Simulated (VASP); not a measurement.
# BaRh2 (Fd-3m) in VASP: settings compared

BaRh2 is run at these levels: PBEsol, BLYP+D3(BJ); tasks: single point.

Program: VASP 6.6.1. These are calculated values, not measurements. Logs are shortened: lines on timing, memory, paths and dates and some standing lists are left out, and cuts for length are marked.

**1. The cell of the first run**

The structure is cubic, space group Fd-3m (No. 227). Conventional cell: a = 7.768 Å, b = 7.768 Å, c = 7.768 Å, α = 90.00°, β = 90.00°, γ = 90.00°. Within 4.2 Å of Ba (site symmetry -43m) lie 12 Rh at 3.22 Å and 4 Ba at 3.36 Å. Rh (site symmetry -3m) has 6 Rh at 2.75 Å and 6 Ba at 3.22 Å within 3.6 Å.

**2. Single point, PBEsol**

Contents of INCAR:

```
SYSTEM = BaRh2
PREC = Accurate ; ENCUT = 530
EDIFF = 1E-6 ; ISMEAR = -1
SIGMA = 0.15 ; LREAL = .False.
LASPH = .True. ; NELM = 120
ALGO = Normal ; ISIF = 2
LWAVE = .False. ; LCHARG = .False.
GGA = PS ; NBANDS = 53
GGA_COMPAT = .False.
```

Contents of KPOINTS:

```
regular mesh
0
Gamma
  5 5 5
  0 0 0
```

Contents of POSCAR:

```
BaRh2
1.0
    0.0000000000      3.8838855485      3.8838855485
    3.8838855485      0.0000000000      3.8838855485
    3.8838855485      3.8838855485      0.0000000000
Ba Rh
2 4
Direct
    0.5000000000      0.5000000000      0.5000000000
    0.7500000000      0.7500000000      0.7500000000
    0.1250000000      0.1250000000      0.6250000000
    0.1250000000      0.6250000000      0.1250000000
    0.1250000000      0.1250000000      0.1250000000
    0.6250000000      0.1250000000      0.1250000000
```

Potentials or basis: VASP PAW PBE potentials, release 64 (Ba_sv, Rh_sv_GW).

The run is started by

```sh
cat potpaw_PBE.64/Ba_sv/POTCAR potpaw_PBE.64/Rh_sv_GW/POTCAR > POTCAR
mpirun -np 1 vasp_std > vasp.out
```

OUTCAR:

```text
SYSTEM = BaRh2
   PREC = Accurate
   ENCUT = 530
   EDIFF = 1E-6
   ISMEAR = -1
   LREAL = .False.
   LASPH = .True.
   NELM = 120
   ISIF = 2
   GGA = PS

 ion  position               nearest neighbor table
   1  0.500  0.500  0.500-   3 3.22   4 3.22   5 3.22   3 3.22   5 3.22   6 3.22   4 3.22   5 3.22
                             6 3.22   3 3.22   4 3.22   6 3.22   2 3.36   2 3.36   2 3.36   2 3.36
   2  0.750  0.750  0.750-   3 3.22   4 3.22   6 3.22   4 3.22   5 3.22   6 3.22   3 3.22   5 3.22
                             6 3.22   3 3.22   4 3.22   5 3.22   1 3.36   1 3.36   1 3.36   1 3.36
   3  0.125  0.125  0.625-   2 3.22   2 3.22   1 3.22   2 3.22   1 3.22   1 3.22
   4  0.125  0.625  0.125-   2 3.22   2 3.22   1 3.22   2 3.22   1 3.22   1 3.22
   5  0.125  0.125  0.125-   2 3.22   2 3.22   2 3.22   1 3.22   1 3.22   1 3.22
   6  0.625  0.125  0.125-   2 3.22   2 3.22   1 3.22   2 3.22   1 3.22   1 3.22

  LATTYP: Found a face centered cubic cell.
 ALAT       =     7.7677710970

  Lattice vectors:

 A1 = (   0.0000000000,   3.8838855485,   3.8838855485)
 A2 = (   3.8838855485,   0.0000000000,   3.8838855485)
 A3 = (   3.8838855485,   3.8838855485,   0.0000000000)

Analysis of symmetry for initial positions (statically):
=====================================================================
 Subroutine PRICEL returns:
 Original cell was already a primitive cell.

 Routine SETGRP: Setting up the symmetry group for a
 face centered cubic supercell.

 Subroutine GETGRP returns: Found 48 space group operations
 (whereof 24 operations were pure point group operations)
 out of a pool of 48 trial point group operations.

The static configuration has the point symmetry T_d .
 The point group associated with its full space group is O_h .

Analysis of symmetry for dynamics (positions and initial velocities):
=====================================================================
 Subroutine PRICEL returns:
 Original cell was already a primitive cell.

 Routine SETGRP: Setting up the symmetry group for a
 face centered cubic supercell.

 Subroutine GETGRP returns: Found 48 space group operations
 (whereof 24 operations were pure point group operations)
 out of a pool of 48 trial point group operations.

The dynamic configuration has the point symmetry T_d .
 The point group associated with its full space group is O_h .

 Subroutine INISYM returns: Found 48 space group operations
 (whereof 24 operations are pure point group operations),
 and found     1 'primitive' translations

----------------------------------------------------------------------------------------

                                     Primitive cell

  volume of cell :     117.1735

  direct lattice vectors                    reciprocal lattice vectors
     0.000000000  3.883885548  3.883885548    -0.128737058  0.128737058  0.128737058
     3.883885548  0.000000000  3.883885548     0.128737058 -0.128737058  0.128737058
     3.883885548  3.883885548  0.000000000     0.128737058  0.128737058 -0.128737058

  length of vectors
     5.492643617  5.492643617  5.492643617     0.222979126  0.222979126  0.222979126

  position of ions in fractional coordinates (direct lattice)
     0.500000000  0.500000000  0.500000000
     0.750000000  0.750000000  0.750000000
     0.125000000  0.125000000  0.625000000
     0.125000000  0.625000000  0.125000000
     0.125000000  0.125000000  0.125000000
     0.625000000  0.125000000  0.125000000

  ion indices of the primitive-cell ions
   primitive index   ion index
                 1           1
                 2           2
                 3           3
                 4           4
                 5           5
                 6           6

----------------------------------------------------------------------------------------

 KPOINTS: regular mesh

Automatic generation of k-mesh.
 Grid dimensions read from file:
 generate k-points for:    5    5    5

 Generating k-lattice:

  Cartesian coordinates                     Fractional coordinates (reciprocal lattice)
    -0.025747412  0.025747412  0.025747412     0.200000000  0.000000000  0.000000000
     0.025747412 -0.025747412  0.025747412     0.000000000  0.200000000  0.000000000
     0.025747412  0.025747412 -0.025747412     0.000000000  0.000000000  0.200000000

  Length of vectors
     0.044595825  0.044595825  0.044595825

  Shift w.r.t. Gamma in fractional coordinates (k-lattice)
     0.000000000  0.000000000  0.000000000

 Subroutine IBZKPT returns following result:
 ===========================================

 Found     10 irreducible k-points:

 Following reciprocal coordinates:
            Coordinates               Weight
  0.000000  0.000000  0.000000      1.000000
  0.200000  0.000000  0.000000      8.000000
  0.400000  0.000000  0.000000      8.000000
  0.200000  0.200000  0.000000      6.000000
  0.400000  0.200000  0.000000     24.000000
 -0.400000  0.200000  0.000000     24.000000
 -0.200000  0.200000  0.000000     12.000000
  0.400000  0.400000  0.000000      6.000000
 -0.400000  0.400000  0.000000     12.000000
 -0.400000  0.400000  0.200000     24.000000
   k-points           NKPTS =     10   k-points in BZ     NKDIM =     10   number of bands    NBANDS=     53
   number of dos      NEDOS =    301   number of ions     NIONS =      6
   total plane-waves  NPLWV =  74088
   dimension x,y,z NGX =    42 NGY =   42 NGZ =   42
   dimension x,y,z NGXF=    84 NGYF=   84 NGZF=   84
   ions per type =               2   4
   NGX,Y,Z   is equivalent  to a cutoff of  12.71, 12.71, 12.71 a.u.
   NGXF,Y,Z  is equivalent  to a cutoff of  25.42, 25.42, 25.42 a.u.
 SYSTEM =  BaRh2
   PREC   = accura    normal or accurate (medium, high low for compatibility)
   ISTART =      0    job   : 0-new  1-cont  2-samecut
   ICHARG =      2    charge: 1-file 2-atom 10-const
   ISPIN  =      1    spin polarized calculation?
   LNONCOLLINEAR =      F non collinear calculations
   LSORBIT =      F    spin-orbit coupling
   LASPH  =      T    aspherical Exc in radial PAW
   ENCUT  =  530.0 eV  38.95 Ry    6.24 a.u.  10.31 10.31 10.31*2*pi/ulx,y,z
   NELM   =    120;   NELMIN=  2; NELMDL= -5     # of ELM steps
   EDIFF  = 0.1E-05   stopping-criterion for ELM
   LREAL  =      F    real-space projection
   EDIFFG = 0.1E-04   stopping-criterion for IOM
   NSW    =      0    number of steps for IOM
   IBRION =     -1    ionic relax: 0-MD 1-quasi-New 2-CG
   NFREE  =      0    steps in history (QN), initial steepest desc. (CG)
   ISIF   =      2    stress and relaxation
   ISYM   =      2    0-nonsym 1-usesym 2-fastsym
   POTIM  = 0.5000    time-step for ionic-motion
   TEBEG  =    0.0;   TEEND  =   0.0 temperature during run
   PSTRESS=    0.0 pullay stress
   NELECT =      88.0000    total number of electrons
   NUPDOWN=      -1.0000    fix difference up-down
   EMIN   =  10.00;   EMAX   =-10.00  energy-range for DOS
   EFERMI =   0.00;   METHOD = LEGACY
   ISMEAR =    -1;   SIGMA  =   0.15  broadening in eV -4-tet -1-fermi 0-gaus
   EFERMI_NEDOS =   21; number of points for ismear=-14 and -15
   IALGO  =     38    algorithm
   IMIX   =      4    mixing-type and parameters
     AMIX     =   0.40;   BMIX     =  1.00
     AMIX_MAG =   1.60;   BMIX_MAG =  1.00
  volume/ion in A,a.u.               =      19.53       131.79
  Fermi-wavevector in a.u.,A,eV,Ry     =   1.488079  2.812061 30.128454  2.214379
  Thomas-Fermi vector in A             =   2.601159
   LORBIT       =      0    0 simple, 1 ext, 2 COOP (PROOUT), +10 PAW based schemes
   GGA     = PS    functional components
   LHFCALC =     F    Hartree Fock is set to
   AEXX    =    0.0000 exact exchange contribution
   IVDW    =     0    specifies the selected vdW correction
   LEPSILON=     F    determine dielectric tensor
   LRPA    =     F    only Hartree local field effects (RPA)
 non-spin polarized calculation
  energy-cutoff  :      530.00
  volume of cell :      117.17
 maximum number of plane-waves:      3287
 NGX is ok and might be reduce to    42
   NGX = 21   NGY = 21   NGZ = 21

 number of electron      87.9999977 magnetization

 Free energy of the ion-electron system (eV)
  ---------------------------------------------------
  ext. energy  EPLUGINS =         0.00000000
  ---------------------------------------------------
  free energy    TOTEN  =       -33.89319208 eV

  energy without entropy =      -33.38892842  energy(sigma->0) =      -33.64106025

 E-fermi :   6.5434     XC(G=0): -12.1653

 val. band max:        6.4558909837   @ k =  -0.4000   0.2000   0.0000
 cond. band min:       6.5770692842   @ k =  -0.4000   0.4000   0.0000
 fundamental gap:      0.1211783006
 Fermi energy:         6.5433594891

 k-point     1 :       0.0000    0.0000    0.0000
  band No.  band energies     occupation
      1     -71.0775      2.00000
      2     -71.0188      2.00000
      3     -71.0188      2.00000
      4     -71.0188      2.00000
      5     -39.4453      2.00000
      6     -39.1111      2.00000
[... 45 lines left out ...]
     52      10.7128      0.00000
     53      10.7128      0.00000

 k-point     2 :       0.2000    0.0000    0.0000
  band No.  band energies     occupation
      1     -71.0734      2.00000
      2     -71.0229      2.00000
      3     -71.0188      2.00000
      4     -71.0188      2.00000
      5     -39.4157      2.00000
      6     -39.1122      2.00000
[... 45 lines left out ...]
     52      10.6097      0.00000
     53      10.6099      0.00000

 k-point     3 :       0.4000    0.0000    0.0000
  band No.  band energies     occupation
      1     -71.0648      2.00000
      2     -71.0315      2.00000
      3     -71.0188      2.00000
      4     -71.0188      2.00000
      5     -39.3588      2.00000
      6     -39.1145      2.00000
[... 45 lines left out ...]
     52      10.8199      0.00000
     53      10.8200      0.00000
[... 281 lines left out ...]
 k-point     9 :      -0.4000    0.4000    0.0000
  band No.  band energies     occupation
      1     -71.0510      2.00000
      2     -71.0454      2.00000
      3     -71.0188      2.00000
      4     -71.0188      2.00000
      5     -39.2611      2.00000
      6     -39.2188      2.00000
[... 45 lines left out ...]
     52      11.1156      0.00000
     53      11.3429      0.00000

 k-point    10 :      -0.4000    0.4000    0.2000
  band No.  band energies     occupation
      1     -71.0555      2.00000
      2     -71.0408      2.00000
      3     -71.0188      2.00000
      4     -71.0188      2.00000
      5     -39.2902      2.00000
      6     -39.1906      2.00000
[... 45 lines left out ...]
     52      11.0426      0.00000
     53      11.4496      0.00000

------------------------ aborting loop because EDIFF is reached ----------------------------------------

  FORCE on cell =-STRESS in cart. coord.  units (eV):
  Direction    XX          YY          ZZ          XY          YZ          ZX
  --------------------------------------------------------------------------------------
  -------------------------------------------------------------------------------------
  Total        0.6981655      0.6981655      0.6981655      0.0000000      0.0000000     -0.0000000
  in kB        9.5464022      9.5464022      9.5464022      0.0000000      0.0000000     -0.0000000
  external PRESSURE =       9.5464022 kB  Pullay stress =       0.0000000 kB

 VOLUME and BASIS-vectors are now :
 -----------------------------------------------------------------------------
  energy-cutoff  :      530.00
  volume of cell :      117.17
      direct lattice vectors                 reciprocal lattice vectors
     0.000000000  3.883885548  3.883885548    -0.128737058  0.128737058  0.128737058
     3.883885548  0.000000000  3.883885548     0.128737058 -0.128737058  0.128737058
     3.883885548  3.883885548  0.000000000     0.128737058  0.128737058 -0.128737058

 POSITION                                       TOTAL-FORCE (eV/Angst)
 -----------------------------------------------------------------------------------
      3.88389      3.88389      3.88389        -0.000000     -0.000000     -0.000000
      5.82583      5.82583      5.82583         0.000000      0.000000      0.000000
      2.91291      2.91291      0.97097         0.000000     -0.000000      0.000000
      2.91291      0.97097      2.91291         0.000000     -0.000000      0.000000
      0.97097      0.97097      0.97097         0.000000     -0.000000      0.000000
      0.97097      2.91291      2.91291         0.000000     -0.000000      0.000000
 -----------------------------------------------------------------------------------
    total drift:                                0.000000      0.000000      0.000000

  FREE ENERGIE OF THE ION-ELECTRON SYSTEM (eV)
  ---------------------------------------------------
  free  energy   TOTEN  =       -33.8931920820 eV

  energy  without entropy=      -33.3889284163  energy(sigma->0) =      -33.64106025
```

Run time: 1.8 min. Hardware: 1 thread of Intel Xeon Platinum 8259CL at 2.50GHz (Skylake/Cascade Lake), shared host; peak memory 0.29 GiB.

What came out:

```
Free energy            : -33.8932 eV
Pressure               : 1.0 GPa
Band gap on the k mesh : zero (bands 44 and 45 overlap by 0.74 eV)
```

Levels at points of the mesh, in eV from the Fermi level:
```csv
k point,band 40,band 41,band 42,band 43,band 44,band 45,band 46,band 47,band 48,band 49
"(0.00, 0.00, 0.00)",-0.42,-0.36,-0.36,0.34,0.34,1.41,1.41,1.41,2.14,2.34
```

Caveat: the PAW data sets were made with another functional, which shifts forces and pressure a little; spin-orbit coupling is left out, which moves the levels of the heavy elements.

[end of part 1 of 2]
